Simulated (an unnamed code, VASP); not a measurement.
# Cross-check of C (amorphous carbon at 2.00 g/cm^3) between VASP and the unnamed code

One calculation is typed for both programs; each brings its own data sets. How far apart do they land? Of the first pair: The cell is taken from a series of runs on this material, whose earlier steps may have relaxed, scaled, displaced or heated it; both programs get it as it stands.

Main program and level: unnamed code; plane waves, with VASP 6.6.1 beside it; PBE.

### Step 1. Starting point

The cell holds 96 atoms: 96 C. Cell: a = 9.852 Å, b = 9.852 Å, c = 9.852 Å, α = 90.0°, β = 90.0°, γ = 90.0°. As first built, before any earlier steps moved the atoms or strained the cell (in the runner's words): 96 atoms (96 C) placed at random at 2 g/cm^3, melted at 6000 K for 10 ps at fixed volume with the LCBOP (Los and Fasolino, Phys. Rev. B 68, 024107 (2003)). Quenched from 6000 K to 300 K at 200 K/ps and fixed volume, held 5 ps, then minimised at fixed cell.

### Step 2. VASP: single point, PBE, pair 1

A single point takes one fixed geometry, so differences don't come from the geometry; what else differs is listed under the comparison.

Lines of VASP's logs that name or quote its potential files are left out.

Contents of INCAR:

```
SYSTEM = C
PREC = Accurate
ENCUT = 520
EDIFF = 1E-06
NELM = 120
ISMEAR = -1
SIGMA = 0.025
LREAL = Auto
ALGO = Normal
GGA = PE
NBANDS = 264
LORBIT = 11
LWAVE = .FALSE.
LCHARG = .FALSE.
ISIF = 2
LASPH = .TRUE.
GGA_COMPAT = .FALSE.
NCORE = 2
```

Contents of POSCAR:

```
C
1.0
    9.8525000000      0.0000000000      0.0000000000
    0.0000000000      9.8525000000      0.0000000000
    0.0000000000      0.0000000000      9.8525000000
C
96
Direct
    0.6990700000      0.2868000000      0.8238100000
    0.2955700000      0.0094300000      0.6406300000
    0.3296400000      0.8326800000      0.8871400000
    0.5106600000      0.5759300000      0.4024100000
    0.1996600000      0.1881100000      0.2811100000
    0.1596900000      0.4370900000      0.3145000000
    0.9414400000      0.8563000000      0.8547800000
    0.7242400000      0.6728300000      0.4796000000
    0.0529200000      0.6470000000      0.5129500000
    0.9509700000      0.1494300000      0.2665300000
    0.0117200000      0.9118000000      0.4918200000
    0.7787400000      0.6727500000      0.9620200000
    0.0898900000      0.1348200000      0.9271700000
    0.7883900000      0.5236100000      0.7211500000
    0.3593700000      0.8716800000      0.2453200000
    0.0735800000      0.7845400000      0.8493600000
    0.6082200000      0.3662900000      0.0399200000
    0.0266100000      0.4553700000      0.0316300000
    0.3413600000      0.4745100000      0.6640700000
    0.7597000000      0.2514600000      0.5077700000
    0.0938200000      0.7711500000      0.3080000000
    0.0956300000      0.2128700000      0.0496400000
    0.9914000000      0.5450400000      0.9152300000
    0.9409500000      0.4253800000      0.4272100000
    0.6422200000      0.8922300000      0.0896900000
    0.3129000000      0.9524400000      0.3696400000
    0.3268700000      0.6994000000      0.9465000000
    0.5019700000      0.9916400000      0.7717200000
    0.4840600000      0.4286900000      0.3956100000
    0.7194400000      0.3850200000      0.7112000000
[... 60 atom lines left out ...]
    0.4004800000      0.3553400000      0.2694000000
    0.3380100000      0.9200900000      0.5149500000
    0.7242400000      0.0387600000      0.6407600000
    0.3170700000      0.7408800000      0.1984400000
    0.6922300000      0.6185000000      0.0842600000
    0.4266700000      0.6594400000      0.5022800000
```

Contents of KPOINTS:

```
Automatic mesh
0
Gamma
1 1 1
0 0 0
```

PAW data sets: C (PBE family, release 64).

Started as:

```bash
mpirun -np 8 vasp_gam
```

Numbers of over 12 decimals in the logs are rounded to 6 here.

Log:

```text
[banner, memory and clock lines left out]
running    8 mpi-ranks, on    1 nodes
[...]
LDA part: xc-table for (Slater+PW92), standard interpolation
 POSCAR, INCAR and KPOINTS ok, starting setup
[...]
entering main loop
       N       E                     dE             d eps       ncg     rms          rms(c)
DAV:   1     0.264151108629E+04    0.26415E+04   -0.21831E+05   536   0.142E+03
DAV:   2    -0.571518891917E+03   -0.32130E+04   -0.30199E+04   688   0.324E+02
DAV:   3    -0.820373373960E+03   -0.24885E+03   -0.24109E+03   616   0.904E+01
DAV:   4    -0.827921493008E+03   -0.75481E+01   -0.74936E+01   648   0.166E+01
[...]
DAV:  20    -0.786789008859E+03   -0.10092E-04   -0.10961E-05   592   0.819E-03    0.769E-03
DAV:  21    -0.786789012305E+03   -0.34459E-05   -0.50988E-06   464   0.543E-03    0.343E-03
DAV:  22    -0.786789012927E+03   -0.62169E-06   -0.11931E-06   360   0.274E-03
   1 F= -.78678901E+03 E0= -.78674039E+03  d E =-.972534E-01
```

From OUTCAR (step 2):

```text
  FREE ENERGIE OF THE ION-ELECTRON SYSTEM (eV)
  ---------------------------------------------------
  free  energy   TOTEN  =      -786.7890129265 eV

  energy  without entropy=     -786.6917595235  energy(sigma->0) =     -786.74038623
```

The run ends at a pressure of -10.54 GPa, with forces up to 4.9 eV/Å.

### Step 3. The unnamed code: single point, PBE, pair 1

The unnamed code runs on its default PAW (the set named soft_2) files.

The same cell, functional, mesh and smearing now go to the unnamed code, which takes its cutoff from its data sets.

Contents of input.yaml:

```yaml
crystal:
  lattice:
    - [9.8525, 0.0, 0.0]
    - [0.0, 9.8525, 0.0]
    - [0.0, 0.0, 9.8525]
  atoms:
    - { symbol: C, position: [0.69907, 0.2868, 0.82381] }
    - { symbol: C, position: [0.29557, 0.00943, 0.64063] }
    - { symbol: C, position: [0.32964, 0.83268, 0.88714] }
    - { symbol: C, position: [0.51066, 0.57593, 0.40241] }
    - { symbol: C, position: [0.19966, 0.18811, 0.28111] }
    - { symbol: C, position: [0.15969, 0.43709, 0.3145] }
    - { symbol: C, position: [0.94144, 0.8563, 0.85478] }
    - { symbol: C, position: [0.72424, 0.67283, 0.4796] }
    - { symbol: C, position: [0.05292, 0.647, 0.51295] }
    - { symbol: C, position: [0.95097, 0.14943, 0.26653] }
    - { symbol: C, position: [0.01172, 0.9118, 0.49182] }
    - { symbol: C, position: [0.77874, 0.67275, 0.96202] }
    - { symbol: C, position: [0.08989, 0.13482, 0.92717] }
    - { symbol: C, position: [0.78839, 0.52361, 0.72115] }
    - { symbol: C, position: [0.35937, 0.87168, 0.24532] }
    - { symbol: C, position: [0.07358, 0.78454, 0.84936] }
    - { symbol: C, position: [0.60822, 0.36629, 0.03992] }
    - { symbol: C, position: [0.02661, 0.45537, 0.03163] }
    - { symbol: C, position: [0.34136, 0.47451, 0.66407] }
    - { symbol: C, position: [0.7597, 0.25146, 0.50777] }
    - { symbol: C, position: [0.09382, 0.77115, 0.308] }
    - { symbol: C, position: [0.09563, 0.21287, 0.04964] }
    - { symbol: C, position: [0.9914, 0.54504, 0.91523] }
    - { symbol: C, position: [0.94095, 0.42538, 0.42721] }
    - { symbol: C, position: [0.64222, 0.89223, 0.08969] }
    - { symbol: C, position: [0.3129, 0.95244, 0.36964] }
    - { symbol: C, position: [0.32687, 0.6994, 0.9465] }
    - { symbol: C, position: [0.50197, 0.99164, 0.77172] }
    - { symbol: C, position: [0.48406, 0.42869, 0.39561] }
    - { symbol: C, position: [0.71944, 0.38502, 0.7112] }
[... 60 atom lines left out ...]
    - { symbol: C, position: [0.40048, 0.35534, 0.2694] }
    - { symbol: C, position: [0.33801, 0.92009, 0.51495] }
    - { symbol: C, position: [0.72424, 0.03876, 0.64076] }
    - { symbol: C, position: [0.31707, 0.74088, 0.19844] }
    - { symbol: C, position: [0.69223, 0.6185, 0.08426] }
    - { symbol: C, position: [0.42667, 0.65944, 0.50228] }
kpoints:
  mp_grid: { grid: [1, 1, 1] }
hamiltonian:
  xc: pbe
scf:
  occupations: { method: fermi_dirac, width: 0.025 }
output:
  forces: true
```

Started as:

```bash
dft run input.yaml --threads 4 --pin off --max-ram 8192MiB --backend cpu --events-out ev --progress --plain --runs-dir out
```

Log:

```text
Engine: dft, aarch64-unknown-linux-gnu
Pseudopotentials: kind: paw
Pseudopotential: C, paw, valence charge 4, recommended cutoff 420 eV (normal), C.paw
Functional definition: PBE
  parameter kappa = 0.804
  parameter beta = 0.066725
  exchange = pbe_x(kappa = kappa, mu = beta*pi^2/3)
  correlation = pbe_c(beta = beta)
Crystal: 96 atoms, lattice volume = 956.399 Å³
Basis set: ecut = 420 eV, 18805 PW (Γ), exchange–correlation on 144×144×144 points (8 copies of the dense FFT grid, shifted against one another)
Bands: 288, of which v1, the nominal top of the filled ones, is band 192 counted from 1 (191 counted from 0)
Symmetry: 1 space group operations
Space group: P1 (ITA 1), of the structure as read, at distance tolerance 9.9e-5 Å
k-points: 1
Non-local potential: C, projectors of the file, l = 0: 2, l = 1: 2, l = 2: 1
PAW form: soft (Blöchl's): semilocal exchange-correlation on the pseudo side does not see the compensation charge
PAW one-centre angular grid: C, 110 points (default); XC on 64 Gauss nodes
Initial density: superposition of atomic densities (neutral atoms: chi_scale 0, normalization atom), corrected by the library's trained network
Initial wavefunctions: pseudopotential atomic-orbital guess
Functional: x = pbe(κ = 0.804, μ = 0.219515), c = pbe(β = 0.066725)
SCF iter   1: F=—  HF=-23991.872943 eV  |F-HF|=—  |Δ(HF+E_count)|=         —  Δρ=1.59e-2  dr2=4.57e0  ethr=1.77e-3  ⟨swp⟩=6.0  Hψ=1277  notcnv=0  defer=51
preconditioner: auto → LDOS  [insulator: Δε(μ)=0.112 eV  Ē_g=13.563 eV  σ=0.025 eV  W_gap=0.81  n_scr=202 (ndim 8)  ℏωp=23.5 eV  f_vac=0.101  D(μ)=19.39/eV (n_scr^D=122)  ε∞_Penn≈4.0  β→1.0]
SCF iter   2: F=—  HF=-23991.426938 eV  |F-HF|=—  |Δ(HF+E_count)|=   4.46e-1  Δρ=7.66e-3  dr2=8.91e-1  ethr=1.19e-3  ⟨swp⟩=3.0  Hψ=486  notcnv=0  defer=82
SCF iter   3: F=—  HF=-23991.326643 eV  |F-HF|=—  |Δ(HF+E_count)|=   1.00e-1  Δρ=2.76e-3  dr2=1.36e-1  ethr=2.32e-4  ⟨swp⟩=2.0  Hψ=362  notcnv=0  defer=82
SCF iter   4: F=—  HF=-23991.312801 eV  |F-HF|=—  |Δ(HF+E_count)|=   1.38e-2  Δρ=1.15e-3  dr2=2.46e-2  ethr=3.55e-5  ⟨swp⟩=2.0  Hψ=370  notcnv=0  defer=16
automatic band count: iteration 4 solves 222 bands in place of 288: the levels show a gap, and the empty bands left out lie too high to hold charge; the band table lists the bands solved (type scf.n_extra_bands for more)
SCF iter   5: F=—  HF=-23991.310866 eV  |F-HF|=—  |Δ(HF+E_count)|=   1.94e-3  Δρ=6.43e-4  dr2=7.07e-3  ethr=6.41e-6  ⟨swp⟩=3.0  Hψ=480  notcnv=0  defer=82
automatic band count: iteration 5 solves 288 bands in place of 222: the levels no longer show a gap clear of their residuals, so the SCF keeps every band
SCF iter   6: F=—  HF=-23991.310187 eV  |F-HF|=—  |Δ(HF+E_count)|=   6.79e-4  Δρ=3.53e-4  dr2=2.33e-3  ethr=1.84e-6  ⟨swp⟩=2.0  Hψ=410  notcnv=0  defer=82
SCF iter   7: F=—  HF=-23991.309963 eV  |F-HF|=—  |Δ(HF+E_count)|=   2.24e-4  Δρ=1.81e-4  dr2=5.69e-4  ethr=6.07e-7  ⟨swp⟩=2.0  Hψ=356  notcnv=0  defer=82
SCF iter   8: F=—  HF=-23991.309894 eV  |F-HF|=—  |Δ(HF+E_count)|=   6.88e-5  Δρ=8.95e-5  dr2=1.31e-4  ethr=1.48e-7  ⟨swp⟩=2.0  Hψ=245  notcnv=0  defer=82
SCF iter   9: F=—  HF=-23991.309875 eV  |F-HF|=—  |Δ(HF+E_count)|=   1.89e-5  Δρ=4.25e-5  dr2=2.73e-5  ethr=3.41e-8  ⟨swp⟩=2.0  Hψ=357  notcnv=0  defer=82
SCF iter  10: F=—  HF=-23991.311200 eV  |F-HF|=—  |Δ(HF+E_count)|=   1.33e-3  Δρ=2.11e-5  dr2=6.86e-6  ethr=7.12e-9  ⟨swp⟩=2.0  Hψ=257  notcnv=0  defer=82
SCF iter  11: F=—  HF=-23991.311200 eV  |F-HF|=—  |Δ(HF+E_count)|=   6.85e-7  Δρ=9.65e-6  dr2=1.48e-6  ethr=1.79e-9  ⟨swp⟩=2.0  Hψ=357  notcnv=0  defer=82
SCF iter  12: F=—  HF=-23991.311200 eV  |F-HF|=—  |Δ(HF+E_count)|=   1.47e-7  Δρ=4.35e-6  dr2=2.99e-7  ethr=3.86e-10  ⟨swp⟩=3.0  Hψ=438  notcnv=0  defer=82
SCF iter  13: F=-23991.311200 eV  HF=-23991.311200 eV  |F-HF|=7.72e-8  |Δ(HF+E_count)|=   1.70e-8  Δρ=2.47e-6  dr2=9.76e-8  ethr=2.60e-11  ⟨swp⟩=3.0  Hψ=678  notcnv=0
SCF 1 converged in 13 iterations: F = -23991.311200 eV  dr2 = 9.76e-8
  greatest PAW one-centre occupation: 0.691 electrons in one spin orbital (limit 2), on the C atom at site 87 (counted from 0), in its partial waves of l = 0
SCF converged after 13 iterations
Free energy (F): -23991.311200 eV
Harris-Foulkes:  -23991.311200 eV  (|F-HF|=7.72e-8)
Internal energy: -23991.213767 eV  (E = F + TS)
E sigma→0 (E₀):  -23991.262483 eV
Entropy (-TS):   -0.097432 eV (-1.015 meV/atom)
Fermi energy:    5.530703 eV
--- Per-component energies (eV) ---
  E_band       = -1120.172434
  E_kinetic    = 8482.323647
  E_local      = -17127.313353  (includes V_loc(G=0)·N_el)
  E_nonlocal   = 2582.079468
  E_hartree    = 5580.147010
  E_xc         = -4528.815510
  E_vxc        = -5602.663455  (∫ρ·V_xc dr)
  E_paw        = -9506.326746  (= ΣΔE_a)
  E_vpaw       = -614.893997  (= ΣTr[D̂ρ^β])
  E_aug_tail   = 0.000667  (compensation charges beyond the density's cutoff)
  E_ewald      = -9473.308950
  E_smearing   = -0.097432  (= −TS)
  E_closure    = 0.000000  (closes the sum)
  Σ components = -23991.311200   (vs F -23991.311200, Δ=0.00e0)
--- Forces (eV/Å), atoms counted from 1 ---
  atom   1  C      1.14424952    -1.58848029     0.70736081
  atom   2  C      1.27588853     0.21369620    -0.63076567
  atom   3  C     -0.84271323     0.25702393     0.15791273
  atom   4  C      0.22990986     1.42191817     1.87778479
  atom   5  C      0.38292239     1.76456718     0.96929386
  atom   6  C      1.92256078    -1.96490357    -0.41869462
  atom   7  C      1.06774490     0.39333749    -1.37752013
  atom   8  C      0.35399972    -0.22405440     0.97122068
  atom   9  C     -1.20025859    -2.12325780    -0.33262393
  atom  10  C      0.95660602    -0.63383484    -1.74374481
  atom  11  C      0.33280654     2.87374057    -1.38944908
  atom  12  C     -0.04280393     0.19932572     1.42862332
  atom  13  C     -0.52172097     0.41302595    -0.01726031
  atom  14  C     -0.93957809    -2.57542544     0.24379521
  atom  15  C     -0.37305846     1.18302963    -1.06619490
  atom  16  C     -0.49076826    -0.27213170     0.64273696
  atom  17  C     -0.02706327     0.18592636     0.67337674
  atom  18  C     -1.41682010     1.02362075     1.94043747
  atom  19  C      0.17069625    -0.47237202     1.74465042
  atom  20  C      3.25122308     0.69119056     0.00009336
  atom  21  C      1.28442708    -0.80198776     0.67725233
  atom  22  C     -0.51543928    -3.00435737    -3.64946059
  atom  23  C     -1.02683206     1.34874672    -0.90447425
  atom  24  C     -0.18372487     0.34038339     1.95467921
[...]
atom  89  C     -0.07066827     1.64605946     1.44804017
  atom  90  C      0.55775925     0.64459988    -0.27328845
  atom  91  C      0.30455226    -0.01101326     0.63041085
  atom  92  C     -0.78697301    -0.17028868    -0.70730800
  atom  93  C     -0.54777957    -0.22871572    -1.31493138
  atom  94  C      0.82431882     1.68410285     0.40885963
  atom  95  C      0.90794634     1.33128316    -0.68873940
  atom  96  C      1.46558039    -0.32757707    -1.91055565
  max |Σ_I F_I| component: 1.10e-4 eV/Å
```

The job ended after 9.9 s (4 threads of Arm Neoverse V1, shared host; peak memory 1.1 GiB).

### Step 4. Differences

Known differences besides the potentials themselves: the cutoff is 420 eV in the unnamed code and 520 eV in VASP (PREC = Accurate, projectors in real space). Total energies have different zeros and are not compared.

Forces on 10 of the 96 atoms, those with the largest forces and the largest differences (eV/Å; atoms numbered as in POSCAR):

```
atom         unnamed x, y, z            VASP x, y, z
 C20     3.251, 0.691, 0.000     3.246, 0.693, 0.000
 C21    1.284, -0.802, 0.677    1.266, -0.777, 0.661
 C22  -0.515, -3.004, -3.649  -0.523, -3.019, -3.645
 C29  -0.178, -0.299, -1.151  -0.187, -0.323, -1.174
 C30     1.850, 3.031, 0.616     1.857, 3.036, 0.629
 C44    3.275, -0.039, 0.674    3.286, -0.048, 0.683
 C65   3.382, -1.973, -0.797   3.403, -1.958, -0.800
 C71    1.193, -2.790, 1.571    1.207, -2.777, 1.589
 C72     1.253, 2.908, 3.713     1.266, 2.929, 3.701
 C83   1.569, -1.288, -0.392   1.570, -1.264, -0.417
```

The forces differ by 11 meV/Å r.m.s., which is 0.9 % of the r.m.s. force of 1.246 eV/Å (both taken over all components).

### Step 5. The unnamed code: single point, PBE, pair 2

With cell and atoms fixed, the geometry can't cause a difference; cores, projectors, grids and the points listed under the comparison can.

The cell is taken from a series of runs on this material, whose earlier steps may have relaxed, scaled, displaced or heated it; both programs get it as it stands.

Contents of input.yaml:

```yaml
crystal:
  lattice:
    - [9.8525, 0.0, 0.0]
    - [0.0, 9.8525, 0.0]
    - [0.0, 0.0, 9.8525]
  atoms:
    - { symbol: C, position: [0.71197, 0.2936, 0.83433] }
    - { symbol: C, position: [0.33987, 0.00622, 0.6589] }
    - { symbol: C, position: [0.32431, 0.83091, 0.89407] }
    - { symbol: C, position: [0.51584, 0.58019, 0.40721] }
    - { symbol: C, position: [0.19346, 0.18391, 0.27686] }
    - { symbol: C, position: [0.16011, 0.42925, 0.3189] }
    - { symbol: C, position: [0.94207, 0.85501, 0.83862] }
    - { symbol: C, position: [0.74306, 0.67079, 0.4848] }
    - { symbol: C, position: [0.04985, 0.6292, 0.457] }
    - { symbol: C, position: [0.94044, 0.12954, 0.25381] }
    - { symbol: C, position: [0.99396, 0.90552, 0.48248] }
    - { symbol: C, position: [0.77473, 0.67743, 0.96333] }
    - { symbol: C, position: [0.09132, 0.13603, 0.92274] }
    - { symbol: C, position: [0.78683, 0.5196, 0.72349] }
    - { symbol: C, position: [0.35804, 0.87353, 0.2377] }
    - { symbol: C, position: [0.07305, 0.788, 0.84084] }
    - { symbol: C, position: [0.61919, 0.36372, 0.06746] }
    - { symbol: C, position: [0.01473, 0.45859, 0.00329] }
    - { symbol: C, position: [0.3431, 0.48261, 0.67944] }
    - { symbol: C, position: [0.7641, 0.2503, 0.51214] }
    - { symbol: C, position: [0.17215, 0.81454, 0.36069] }
    - { symbol: C, position: [0.0911, 0.20414, 0.03998] }
    - { symbol: C, position: [0.98237, 0.55779, 0.90049] }
    - { symbol: C, position: [0.92794, 0.41597, 0.39809] }
    - { symbol: C, position: [0.64598, 0.92079, 0.08058] }
    - { symbol: C, position: [0.27459, 0.9294, 0.35846] }
    - { symbol: C, position: [0.32393, 0.70031, 0.95518] }
    - { symbol: C, position: [0.46961, 0.98633, 0.76127] }
    - { symbol: C, position: [0.49441, 0.42826, 0.39507] }
    - { symbol: C, position: [0.72507, 0.39195, 0.71729] }
[... 60 atom lines left out ...]
    - { symbol: C, position: [0.40659, 0.35087, 0.28591] }
    - { symbol: C, position: [0.34293, 0.9115, 0.51849] }
    - { symbol: C, position: [0.71394, 0.03289, 0.63817] }
    - { symbol: C, position: [0.32836, 0.7363, 0.20204] }
    - { symbol: C, position: [0.69121, 0.63434, 0.08117] }
    - { symbol: C, position: [0.42385, 0.64935, 0.49089] }
kpoints:
  mp_grid: { grid: [1, 1, 1] }
hamiltonian:
  xc: pbe
scf:
  occupations: { method: fermi_dirac, width: 0.025 }
output:
  forces: true
  stress: true
  populations: true
  dos:
    method: { smearing: { sigma: 0.08 } }
    de: 0.05
    projected: { site_lists: { C: [C] } }
  eigenvalues: true
  write_density: true
  write_potential: true
  volumetric_format: npy
```

Log:

```text
[...]
Crystal: 96 atoms, lattice volume = 956.399 Å³
Basis set: ecut = 420 eV, 18805 PW (Γ), exchange–correlation on 144×144×144 points (8 copies of the dense FFT grid, shifted against one another)
Bands: 288, of which v1, the nominal top of the filled ones, is band 192 counted from 1 (191 counted from 0)
Symmetry: 1 space group operations
[...]
k-points: 1
[...]
--- Löwdin populations: 96 sites ---
  site symbol       q [e]
     0      C      3.9786
     1      C      3.9496
     2      C      3.9820
     3      C      3.9771
     4      C      3.9607
     5      C      3.9646
     6      C      3.9721
     7      C      3.9373
[...]
92      C      3.9860
    93      C      3.9615
    94      C      4.0092
    95      C      3.9584
  spilling = 0.008988 (of n_electrons = 384.000000)
[key lines of the parts left out:]
SCF converged after 12 iterations
Free energy (F): -24003.540604 eV
Fermi energy:    5.643115 eV
P = ⅓ Tr σ = -9.6715 GPa (-96.715 kbar)
```

Elapsed: 15 s, on 4 threads of Arm Neoverse V1, shared host; peak memory 1.1 GiB.

(Part 1 of 2 ends here.)

[Lines on the potential files, build, host, timing and source positions are cut from VASP's logs without a mark.]

[Logs are printed without paths, hosts, clocks, repeated set-up lines and the standing remarks that a program may print on its own settings, such as how far it seeks lower states.]

[Hosts, paths, dates, database ids (printed as entryN), source tags and the programs' standing remarks are cut or masked in the printed files.]

[VASP runs that did not converge can be left out without a line of their own.]
